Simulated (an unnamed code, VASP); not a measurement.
# Ba2CeSnO6 in two plane-wave programs

Aim: how closely do two programs agree when they are given the same cell, functional and k mesh? The cell is taken from a series of runs on this material, whose earlier steps may have relaxed, scaled, displaced or heated it; both programs get it as it stands.

Method: plane waves, with VASP 6.6.1 beside it; HSE06, in the unnamed code.

## 1. The structure

Symmetry: I4/mmm, No. 139, tetragonal system. The conventional cell has a = 6.123 Å, b = 6.123 Å, c = 9.005 Å, α = 90.00°, β = 90.00°, γ = 90.00°. Nearest to Ba lie 12 O at 3.06 to 3.12 Å. Nearest to Ce lie 6 O at 2.23 to 2.33 Å. Nearest to Sn lie 6 O at 2.10 to 2.17 Å. Nearest to O lie 1 Sn at 2.10 Å and 1 Ce at 2.23 Å and 4 Ba at 3.12 Å. O has 1 Sn at 2.17 Å and 1 Ce at 2.33 Å and 4 Ba at 3.06 Å nearest. Farther neighbours and most contacts between anions are not listed.

Structure file:

```cif
data_structure
_symmetry_space_group_name_H-M 'P 1'
_symmetry_Int_Tables_number 1
_cell_length_a 6.2465
_cell_length_b 6.2465
_cell_length_c 6.1228
_cell_angle_alpha 60.653
_cell_angle_beta 60.653
_cell_angle_gamma 58.695
_cell_volume 168.80
loop_
_atom_site_label
_atom_site_type_symbol
_atom_site_fract_x
_atom_site_fract_y
_atom_site_fract_z
_atom_site_occupancy
Ba1 Ba 0.25000 0.25000 0.25000 1
Ba2 Ba 0.75000 0.75000 0.75000 1
Ce3 Ce 0.00000 0.00000 0.00000 1
Sn4 Sn 0.50000 0.50000 0.50000 1
O5 O 0.74259 0.25741 0.25741 1
O6 O 0.25741 0.74259 0.74259 1
O7 O 0.25741 0.74259 0.25741 1
O8 O 0.74259 0.25741 0.74259 1
O9 O 0.25881 0.25881 0.74119 1
O10 O 0.74119 0.74119 0.25881 1
```

## 2. VASP: single point, HSE06

With cell and atoms fixed, the geometry can't cause a difference; cores, projectors, grids and the points listed under the comparison can.

Lines of VASP's logs that name or quote its potential files are left out.

The run reads the wave functions of an earlier VASP run, which isn't shown here.

The input, INCAR:

```
SYSTEM = Ba2CeSnO6
PREC = Accurate
ENCUT = 520
EDIFF = 1E-06
NELM = 100
ISMEAR = 0
SIGMA = 0.01
LREAL = .FALSE.
ALGO = Normal
LHFCALC = .TRUE.
AEXX = 0.25
GGA = PE
HFSCREEN = 0.208
LASPH = .TRUE.
NBANDS = 51
PRECFOCK = Fast
LORBIT = 11
LWAVE = .FALSE.
LCHARG = .FALSE.
KPAR = 8
NCORE = 2
ISIF = 2
```

The input, POSCAR:

```
Ba2CeSnO6
1.0
    0.0000000000      4.3294890400      4.5026686016
    4.3294890400      0.0000000000      4.5026686016
    4.3294890400      4.3294890400      0.0000000000
Ba Ce Sn O
2 1 1 6
Direct
    0.2500000000      0.2500000000      0.2500000000
    0.7500000000      0.7500000000      0.7500000000
    0.0000000000      0.0000000000      0.0000000000
    0.5000000000      0.5000000000      0.5000000000
    0.7425931340      0.2574068660      0.2574068660
    0.2574068660      0.7425931340      0.7425931340
    0.2574068660      0.7425931340      0.2574068660
    0.7425931340      0.2574068660      0.7425931340
    0.2588062678      0.2588062678      0.7411937322
    0.7411937322      0.7411937322      0.2588062678
```

The input, KPOINTS:

```
Automatic mesh
0
Gamma
4 4 4
0 0 0
```

The projector-augmented-wave data sets are Ba_sv, Ce, Sn_d and O (PBE family, release 64).

Command:

```console
$ mpirun -np 16 vasp_std
```

Numbers of over 12 decimals in the logs are rounded to 6 here.

What it wrote:

```text
[banner, memory and clock lines left out]
running   16 mpi-ranks, on    1 nodes
 distrk:  each k-point on    2 cores,    8 groups
 distr:  one band on    2 cores,    1 groups

 POSCAR found type information on POSCAR BaCeSnO
 POSCAR found :  4 types and      10 ions
 LDA part: xc-table for (Slater+PW92), standard interpolation
 found WAVECAR, reading the header
 POSCAR, INCAR and KPOINTS ok, starting setup
 FFT: planning ... GRIDC
 FFT: planning ... GRID_SOFT
 FFT: planning ... GRID
 reading WAVECAR
 the WAVECAR file was read successfully
 initial charge from wavefunction
 entering main loop
       N       E                     dE             d eps       ncg     rms          rms(c)
DAV:   1    -0.855104720361E+02   -0.85510E+02   -0.26956E+00  1719   0.212E+01    0.801E+00
DAV:   2    -0.849831291360E+02    0.52734E+00   -0.12003E+00  1678   0.100E+01    0.151E+00
DAV:   3    -0.850692928924E+02   -0.86164E-01   -0.22550E-01  1760   0.281E+00    0.115E+00
DAV:   4    -0.850500539540E+02    0.19239E-01   -0.84582E-02  1871   0.317E+00    0.122E+00
DAV:   5    -0.850503288998E+02   -0.27495E-03   -0.10658E-02  1633   0.887E-01    0.379E-01
DAV:   6    -0.850507120914E+02   -0.38319E-03   -0.57664E-03  2158   0.503E-01    0.202E-01
DAV:   7    -0.850505185617E+02    0.19353E-03   -0.11789E-03  1947   0.366E-01    0.199E-01
DAV:   8    -0.850505513657E+02   -0.32804E-04   -0.14770E-04  1796   0.727E-02    0.116E-01
DAV:   9    -0.850505434919E+02    0.78738E-05   -0.46929E-05  2097   0.639E-02    0.545E-02
DAV:  10    -0.850505427955E+02    0.69641E-06   -0.12114E-05  1905   0.292E-02    0.409E-02
DAV:  11    -0.850505437094E+02   -0.91392E-06   -0.25309E-06  1340   0.114E-02
   1 F= -.85050544E+02 E0= -.85050544E+02  d E =-.235176E-55
```

From OUTCAR (step 2):

```text
ion  position               nearest neighbor table
   1  0.250  0.250  0.250-   9 3.06   9 3.06  10 3.06  10 3.06   8 3.12   7 3.12   6 3.12   7 3.12
                             5 3.12   5 3.12   8 3.12   6 3.12   4 3.80   3 3.80   3 3.80   4 3.80
   2  0.750  0.750  0.750-   9 3.06   9 3.06  10 3.06  10 3.06   8 3.12   7 3.12   5 3.12   7 3.12
                             6 3.12   6 3.12   8 3.12   5 3.12   3 3.80   4 3.80   4 3.80   4 3.80
   3  0.000  0.000  0.000-   5 2.23   6 2.23   7 2.23   8 2.23   9 2.33  10 2.33   2 3.80   2 3.80
                             1 3.80   2 3.80   2 3.80   1 3.80   1 3.80   1 3.80
   4  0.500  0.500  0.500-   5 2.10   6 2.10   7 2.10   8 2.10   9 2.17  10 2.17   1 3.80   1 3.80
                             1 3.80   2 3.80   1 3.80   2 3.80   2 3.80   2 3.80
   5  0.743  0.257  0.257-   4 2.10   3 2.23   1 3.12   1 3.12   2 3.12   2 3.12
   6  0.257  0.743  0.743-   4 2.10   3 2.23   2 3.12   1 3.12   1 3.12   2 3.12
   7  0.257  0.743  0.257-   4 2.10   3 2.23   1 3.12   1 3.12   2 3.12   2 3.12
   8  0.743  0.257  0.743-   4 2.10   3 2.23   2 3.12   1 3.12   1 3.12   2 3.12
   9  0.259  0.259  0.741-   4 2.17   3 2.33   1 3.06   1 3.06   2 3.06   2 3.06
  10  0.741  0.741  0.259-   4 2.17   3 2.33   2 3.06   1 3.06   1 3.06   2 3.06

  LATTYP: Found a body centered tetragonal cell.
 ALAT       =     6.1228221185
 C/A-ratio  =     1.4707821049

 Subroutine GETGRP returns: Found 16 space group operations
 (whereof 16 operations were pure point group operations)

The static configuration has the point symmetry D_4h.

 Found     13 irreducible k-points:

   k-points           NKPTS =     13   k-points in BZ     NKDIM =     64   number of bands    NBANDS=     51

   dimension x,y,z NGX =    48 NGY =   48 NGZ =   48
   dimension x,y,z NGXF=    96 NGYF=   96 NGZF=   96

   ENCUT  =  520.0 eV  38.22 Ry    6.18 a.u.  11.61 11.61 11.38*2*pi/ulx,y,z

   NELECT =      82.0000    total number of electrons

 k-points in reciprocal lattice and weights: Automatic mesh
   0.00000000  0.00000000  0.00000000       0.016
   0.25000000  0.00000000  0.00000000       0.125
   0.50000000  0.00000000  0.00000000       0.062
   0.25000000  0.25000000  0.00000000       0.031
   0.50000000  0.25000000  0.00000000       0.125
  -0.25000000  0.25000000  0.00000000       0.062
   0.50000000  0.50000000  0.00000000       0.016
   0.25000000  0.00000000  0.25000000       0.062
   0.50000000  0.00000000  0.25000000       0.250
  -0.25000000  0.00000000  0.25000000       0.125
  -0.25000000  0.50000000  0.25000000       0.062
   0.50000000  0.00000000  0.50000000       0.031
  -0.25000000  0.25000000  0.50000000       0.031

  exchange ACFDT corr.  =         0.00000000  see jH, gK, PRB 81, 115126

 average (electrostatic) potential at core
       1 -31.4173       2 -31.4173       3 -76.5568       4 -96.0978       5 -63.9347
       6 -63.9347       7 -63.9347       8 -63.9347       9 -63.6730      10 -63.6730

 E-fermi :   2.1644

 k-point     1 :       0.0000    0.0000    0.0000
  band No.  band energies     occupation
    ...
     37       1.3539      2.00000
     38       1.3539      2.00000
     39       2.0245      2.00000
     40       2.0551      2.00000
     41       2.0551      2.00000
     42       5.8909      0.00000
     43       6.0698      0.00000
     44       6.0698      0.00000
     45       6.1014      0.00000
     46       6.2702      0.00000
    ...

 k-point     2 :       0.2500    0.0000    0.0000
  band No.  band energies     occupation
    ...
     37       1.3565      2.00000
     38       1.3627      2.00000
     39       1.8108      2.00000
     40       1.8304      2.00000
     41       1.8949      2.00000
     42       5.8896      0.00000
     43       6.0008      0.00000
     44       6.0599      0.00000
     45       6.0673      0.00000
     46       6.1081      0.00000
    ...

 k-point     3 :       0.5000    0.0000    0.0000
  band No.  band energies     occupation
    ...
     37       1.3584      2.00000
     38       1.5220      2.00000
     39       1.5450      2.00000
     40       1.7418      2.00000
     41       1.7879      2.00000
     42       5.8491      0.00000
     43       5.8867      0.00000
     44       6.0431      0.00000
     45       6.0440      0.00000
     46       6.1276      0.00000
    ...

  Total       -7.9381467     -7.9381467    -12.6114791      0.0000000     -0.0000000      0.0000000
  in kB      -75.3453469    -75.3453469   -119.7025323      0.0000000     -0.0000000      0.0000000
  external PRESSURE =     -90.1310754 kB  Pullay stress =       0.0000000 kB

  energy-cutoff  :      520.00
  volume of cell :      168.80
      direct lattice vectors                 reciprocal lattice vectors
     0.000000000  4.329489040  4.502668602    -0.115487069  0.115487069  0.111045259
     4.329489040  0.000000000  4.502668602     0.115487069 -0.115487069  0.111045259
     4.329489040  4.329489040  0.000000000     0.115487069  0.115487069 -0.111045259

 POSITION                                       TOTAL-FORCE (eV/Angst)
 -----------------------------------------------------------------------------------
      2.16474      2.16474      2.25133        -0.000000     -0.000000      0.000000
      6.49423      6.49423      6.75400         0.000000     -0.000000     -0.000000
      0.00000      0.00000      0.00000         0.000000     -0.000000     -0.000000
      4.32949      4.32949      4.50267        -0.000000     -0.000000     -0.000000
      2.22888      4.32949      4.50267         0.015344     -0.000000      0.000000
      6.43010      4.32949      4.50267        -0.015344     -0.000000      0.000000
      4.32949      2.22888      4.50267         0.000000      0.015344      0.000000
      4.32949      6.43010      4.50267         0.000000     -0.015344      0.000000
      4.32949      4.32949      2.33064         0.000000     -0.000000      0.035906
      4.32949      4.32949      6.67470         0.000000     -0.000000     -0.035906
 -----------------------------------------------------------------------------------
    total drift:                                0.000020     -0.000022      0.000012

  FREE ENERGIE OF THE ION-ELECTRON SYSTEM (eV)
  ---------------------------------------------------
  free  energy   TOTEN  =       -85.0505437094 eV

  energy  without entropy=      -85.0505437094  energy(sigma->0) =      -85.05054371

 total charge
# of ion       s       p       d       f       tot
--------------------------------------------------
    1        1.992   5.628   0.174   0.000   7.794
    2        1.992   5.628   0.174   0.000   7.794
    3        2.038   5.829   0.966   0.804   9.636
    4        0.867   1.013  10.317   0.000  12.197
    5        1.568   3.452   0.000   0.000   5.021
    6        1.568   3.452   0.000   0.000   5.021
    7        1.568   3.452   0.000   0.000   5.021
    8        1.568   3.452   0.000   0.000   5.021
    9        1.563   3.430   0.000   0.000   4.993
   10        1.563   3.430   0.000   0.000   4.993
--------------------------------------------------
tot         16.289  38.767  11.631   0.804  67.491

[... 3 further parts left out ...]
```

This run has no spin polarisation, so a moment on Ce, if there is one, isn't seen. Harder data sets than Ba_sv exist (the GW ones), and pressures, volumes and forces can shift noticeably with them.

(Part 1 of 2 ends here.)

[Lines on the potential files, build, host, timing and source positions are cut from VASP's logs without a mark.]

[Logs are printed without paths, hosts, clocks, repeated set-up lines and the standing remarks that a program may print on its own settings, such as how far it seeks lower states.]

[Hosts, paths, dates, database ids (printed as entryN), source tags and the programs' standing remarks are cut or masked in the printed files.]

[VASP runs that did not converge can be left out without a line of their own.]
